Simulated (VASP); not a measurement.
# Li3Rh (P6_3/mmc) in VASP: single point with r2SCAN

Aim: the single point of Li3Rh with r2SCAN.

Program: VASP 6.6.1. These are calculated values, not measurements. Logs are shortened: lines on timing, memory, paths and dates and some standing lists are left out, and cuts for length are marked.

### Step 1. The cell of the first run

It takes space group P6_3/mmc (No. 194, hexagonal). The conventional cell has a = 5.298 Å, b = 5.298 Å, c = 4.442 Å, α = 90.00°, β = 90.00°, γ = 120.00°. Li (site symmetry mm2) has 8 Li at 2.51 to 2.79 Å and 4 Rh at 2.65 Å within 3.3 Å. Within 3.5 Å of Rh (site symmetry -6m2) lie 12 Li at 2.65 Å.

### Step 2. Single point, r2SCAN

POSCAR reads:

```
Li3Rh
1.0
    5.2977842780     -0.0000000029      0.0000000000
   -2.6488921365      4.5880157700      0.0000000000
    0.0000000000      0.0000000000      4.4418622514
Li Rh
6 2
Direct
    0.3508971470      0.1754485735      0.7500000000
    0.8245514265      0.1754485735      0.7500000000
    0.8245514265      0.6491028530      0.7500000000
    0.6491028530      0.8245514265      0.2500000000
    0.1754485735      0.8245514265      0.2500000000
    0.1754485735      0.3508971470      0.2500000000
    0.6666666667      0.3333333333      0.2500000000
    0.3333333333      0.6666666667      0.7500000000
```

INCAR.step1 reads:

```
SYSTEM = Li3Rh
  PREC = Accurate
  ENCUT = 970
  ISMEAR = -1
  SIGMA = 0.1
  LREAL = .FALSE.
  LASPH = .TRUE.
  NELM = 120
  NBANDS = 36
  GGA = PE
  ALGO = Normal
  EDIFF = 1E-5
  LWAVE = .TRUE.
  LCHARG = .FALSE.
  GGA_COMPAT = .FALSE.
```

INCAR.step2 reads:

```
SYSTEM = Li3Rh
  PREC = Accurate
  ENCUT = 970
  EDIFF = 1E-6
  ISMEAR = -1
  SIGMA = 0.1
  LREAL = .FALSE.
  LASPH = .TRUE.
  NELM = 120
  ALGO = Normal
  ISIF = 2
  LWAVE = .FALSE.
  LCHARG = .FALSE.
  METAGGA = R2SCAN
  LMIXTAU = .TRUE.
  NBANDS = 36
  ISTART = 1
  GGA_COMPAT = .FALSE.
```

KPOINTS reads:

```
Automatic mesh
0
G
  5 5 5
  0 0 0
```

Potentials or basis: VASP PAW PBE potentials, release 64 (Li_sv, Rh_sv_GW).

Launch:

```sh
$ cat potpaw_PBE.64/Li_sv/POTCAR potpaw_PBE.64/Rh_sv_GW/POTCAR > POTCAR
$ cp INCAR.step1 INCAR
$ mpirun -np 1 vasp_std > vasp.out
$ cp INCAR.step2 INCAR
$ mpirun -np 1 vasp_std > vasp.out
```

OUTCAR:

```text
SYSTEM = Li3Rh
   PREC = Accurate
   ENCUT = 970
   EDIFF = 1E-6
   ISMEAR = -1
   LREAL = .FALSE.
   LASPH = .TRUE.
   NELM = 120
   ISIF = 2
   METAGGA = R2SCAN
   ISTART = 1

 ion  position               nearest neighbor table
   1  0.351  0.175  0.750-   2 2.51   3 2.51
   2  0.825  0.175  0.750-   1 2.51   3 2.51
   3  0.825  0.649  0.750-   1 2.51   2 2.51
   4  0.649  0.825  0.250-   5 2.51   6 2.51
   5  0.175  0.825  0.250-   4 2.51   6 2.51
   6  0.175  0.351  0.250-   4 2.51   5 2.51
   7  0.667  0.333  0.250-
   8  0.333  0.667  0.750-

  LATTYP: Found a hexagonal cell.
 ALAT       =     5.2977842780
 C/A-ratio  =     0.8384377352

  Lattice vectors:

 A1 = (   5.2977842780,  -0.0000000029,   0.0000000000)
 A2 = (  -2.6488921365,   4.5880157700,   0.0000000000)
 A3 = (   0.0000000000,   0.0000000000,   4.4418622514)

Analysis of symmetry for initial positions (statically):
=====================================================================
 Subroutine PRICEL returns:
 Original cell was already a primitive cell.

 Routine SETGRP: Setting up the symmetry group for a
 hexagonal supercell.

 Subroutine GETGRP returns: Found 24 space group operations
 (whereof 12 operations were pure point group operations)
 out of a pool of 24 trial point group operations.

The static configuration has the point symmetry D_3d.
 The point group associated with its full space group is D_6h.

Analysis of symmetry for dynamics (positions and initial velocities):
=====================================================================
 Subroutine PRICEL returns:
 Original cell was already a primitive cell.

 Routine SETGRP: Setting up the symmetry group for a
 hexagonal supercell.

 Subroutine GETGRP returns: Found 24 space group operations
 (whereof 12 operations were pure point group operations)
 out of a pool of 24 trial point group operations.

The dynamic configuration has the point symmetry D_3d.
 The point group associated with its full space group is D_6h.

 Subroutine INISYM returns: Found 24 space group operations
 (whereof 12 operations are pure point group operations),
 and found     1 'primitive' translations

----------------------------------------------------------------------------------------

                                     Primitive cell

[... 95 lines left out ...]
   NSW    =      0    number of steps for IOM
   IBRION =     -1    ionic relax: 0-MD 1-quasi-New 2-CG
   NFREE  =      0    steps in history (QN), initial steepest desc. (CG)
   ISIF   =      2    stress and relaxation
   ISYM   =      2    0-nonsym 1-usesym 2-fastsym
   POTIM  = 0.5000    time-step for ionic-motion
   TEBEG  =    0.0;   TEEND  =   0.0 temperature during run
   PSTRESS=    0.0 pullay stress
   NELECT =      52.0000    total number of electrons
   NUPDOWN=      -1.0000    fix difference up-down
   EMIN   =  10.00;   EMAX   =-10.00  energy-range for DOS
   EFERMI =   0.00;   METHOD = LEGACY
   ISMEAR =    -1;   SIGMA  =   0.10  broadening in eV -4-tet -1-fermi 0-gaus
   EFERMI_NEDOS =   21; number of points for ismear=-14 and -15
   IALGO  =     38    algorithm
   IMIX   =      4    mixing-type and parameters
     AMIX     =   0.40;   BMIX     =  1.00
     AMIX_MAG =   1.60;   BMIX_MAG =  1.00
  volume/ion in A,a.u.               =      13.50        91.07
  Fermi-wavevector in a.u.,A,eV,Ry     =   1.283260  2.425009 22.405465  1.646755
  Thomas-Fermi vector in A             =   2.415523
   LORBIT       =      0    0 simple, 1 ext, 2 COOP (PROOUT), +10 PAW based schemes
   METAGGA = R2SCAN    functional components
   LHFCALC =     F    Hartree Fock is set to
   AEXX    =    0.0000 exact exchange contribution
   IVDW    =     0    specifies the selected vdW correction
   LEPSILON=     F    determine dielectric tensor
   LRPA    =     F    only Hartree local field effects (RPA)
 non-spin polarized calculation
  energy-cutoff  :      970.00
  volume of cell :      107.97
 maximum number of plane-waves:      7469
 NGX is ok and might be reduce to    54
   NGX = 27   NGY = 27   NGZ = 23

 number of electron      51.9999994 magnetization

 Free energy of the ion-electron system (eV)
  ---------------------------------------------------
  ext. energy  EPLUGINS =         0.00000000
  ---------------------------------------------------
  free energy    TOTEN  =       -61.06916971 eV

  energy without entropy =      -60.98827525  energy(sigma->0) =      -61.02872248

 E-fermi :   3.3971     XC(G=0): -10.3229

 val. band max:        3.3072842373   @ k =   0.2000   0.2000   0.0000
 cond. band min:       3.4667932557   @ k =   0.2000   0.0000   0.2000
 fundamental gap:      0.1595090184
 Fermi energy:         3.3970644281

 k-point     1 :       0.0000    0.0000    0.0000
  band No.  band energies     occupation
      1     -75.7874      2.00000
      2     -75.7865      2.00000
      3     -43.4683      2.00000
      4     -43.4236      2.00000
      5     -43.4081      2.00000
      6     -43.4081      2.00000
[... 574 lines left out ...]
     35      13.3929      0.00000
     36      13.6032      0.00000

------------------------ aborting loop because EDIFF is reached ----------------------------------------

  FORCE on cell =-STRESS in cart. coord.  units (eV):
  Direction    XX          YY          ZZ          XY          YZ          ZX
  --------------------------------------------------------------------------------------
  -------------------------------------------------------------------------------------
  Total        0.1338561      0.1338561      0.1450456     -0.0000000      0.0000000      0.0000000
  in kB        1.9863895      1.9863895      2.1524396     -0.0000000      0.0000000      0.0000000
  external PRESSURE =       2.0417395 kB  Pullay stress =       0.0000000 kB

 VOLUME and BASIS-vectors are now :
 -----------------------------------------------------------------------------
  energy-cutoff  :      970.00
  volume of cell :      107.97
      direct lattice vectors                 reciprocal lattice vectors
     5.297784278 -0.000000003  0.000000000     0.188758158  0.108979573  0.000000000
    -2.648892137  4.588015770  0.000000000     0.000000000  0.217959146  0.000000000
     0.000000000  0.000000000  4.441862251     0.000000000  0.000000000  0.225130800

 POSITION                                       TOTAL-FORCE (eV/Angst)
 -----------------------------------------------------------------------------------
      1.39423      0.80496      3.33140        -0.010425     -0.006019      0.000000
      3.90355      0.80496      3.33140         0.010425     -0.006019      0.000000
      2.64889      2.97809      3.33140         0.000000      0.012037      0.000000
      1.25466      3.78305      1.11047         0.010425      0.006019     -0.000000
     -1.25466      3.78305      1.11047        -0.010425      0.006019     -0.000000
      0.00000      1.60992      1.11047        -0.000000     -0.012037     -0.000000
      2.64889      1.52934      1.11047         0.000000     -0.000000      0.000000
      0.00000      3.05868      3.33140         0.000000     -0.000000      0.000000
 -----------------------------------------------------------------------------------
    total drift:                                0.000000     -0.000000      0.000000

  FREE ENERGIE OF THE ION-ELECTRON SYSTEM (eV)
  ---------------------------------------------------
  free  energy   TOTEN  =       -61.0691697061 eV

  energy  without entropy=      -60.9882752511  energy(sigma->0) =      -61.02872248
```

OUTCAR.step1:

```text
SYSTEM = Li3Rh
   PREC = Accurate
   ENCUT = 970
   ISMEAR = -1
   LREAL = .FALSE.
   LASPH = .TRUE.
[... 820 lines left out ...]
      0.00000      1.60992      1.11047        -0.000000     -0.047667     -0.000000
      2.64889      1.52934      1.11047         0.000000     -0.000000      0.000000
      0.00000      3.05868      3.33140         0.000000     -0.000000      0.000000
 -----------------------------------------------------------------------------------
    total drift:                                0.000000     -0.000000      0.000000

  FREE ENERGIE OF THE ION-ELECTRON SYSTEM (eV)
  ---------------------------------------------------
  free  energy   TOTEN  =       -24.6851935663 eV

  energy  without entropy=      -24.5977728936  energy(sigma->0) =      -24.64148323
```

OSZICAR.step1:

```text
N       E                     dE             d eps       ncg     rms          rms(c)
DAV:   1     0.102832653276E+04    0.10283E+04   -0.35715E+04  1080   0.247E+03
DAV:   2     0.118047743306E+03   -0.91028E+03   -0.87797E+03  1088   0.963E+02
DAV:   3    -0.859295223497E+01   -0.12664E+03   -0.12033E+03  1848   0.251E+02
DAV:   4    -0.285352568109E+02   -0.19942E+02   -0.19355E+02  2000   0.101E+02
DAV:   5    -0.308738628975E+02   -0.23386E+01   -0.23217E+01  1848   0.259E+01    0.441E+01
DAV:   6    -0.352246153507E+02   -0.43508E+01   -0.91965E+01  1640   0.890E+01    0.223E+01
DAV:   7    -0.246640486325E+02    0.10561E+02   -0.26357E+01  1680   0.566E+01    0.626E+00
DAV:   8    -0.250484895037E+02   -0.38444E+00   -0.52602E+00  1936   0.162E+01    0.875E+00
DAV:   9    -0.247104932658E+02    0.33800E+00   -0.25693E+00  1680   0.133E+01    0.224E+00
DAV:  10    -0.246887457903E+02    0.21747E-01   -0.85074E-02  1744   0.293E+00    0.837E-01
DAV:  11    -0.246854485172E+02    0.32973E-02   -0.40653E-02  1928   0.188E+00    0.384E-01
DAV:  12    -0.246851934818E+02    0.25504E-03   -0.74033E-03  1856   0.771E-01    0.604E-02
DAV:  13    -0.246851975137E+02   -0.40318E-05   -0.33641E-04  1808   0.140E-01    0.268E-02
DAV:  14    -0.246851935663E+02    0.39474E-05   -0.39704E-05  1132   0.612E-02
   1 F= -.24685194E+02 E0= -.24641483E+02  d E =-.874207E-01
```

Run time: 28 min. Hardware: 1 thread of Intel Xeon Platinum 8375C at 2.90GHz (Ice Lake), shared host; peak memory 0.47 GiB.

What came out:

| Quantity | Value |
| --- | --- |
| Free energy | -61.0692 eV |
| Pressure | 0.2 GPa |
| Largest force | 0.012 eV/Å |
| Band gap on the k mesh | zero (bands 26 and 27 overlap by 0.96 eV) |

Forces on the atoms (eV/Å):
```
Li  -0.010 -0.006  0.000
Li   0.010 -0.006  0.000
Li   0.000  0.012  0.000
Li   0.010  0.006  0.000
Li  -0.010  0.006  0.000
Li   0.000 -0.012  0.000
Rh   0.000  0.000  0.000
Rh   0.000  0.000  0.000
```

Caveat: the PAW data sets were made with another functional, which shifts forces and pressure a little.

The gap in the log of VASP goes by the Fermi energy; the results here count the filled bands.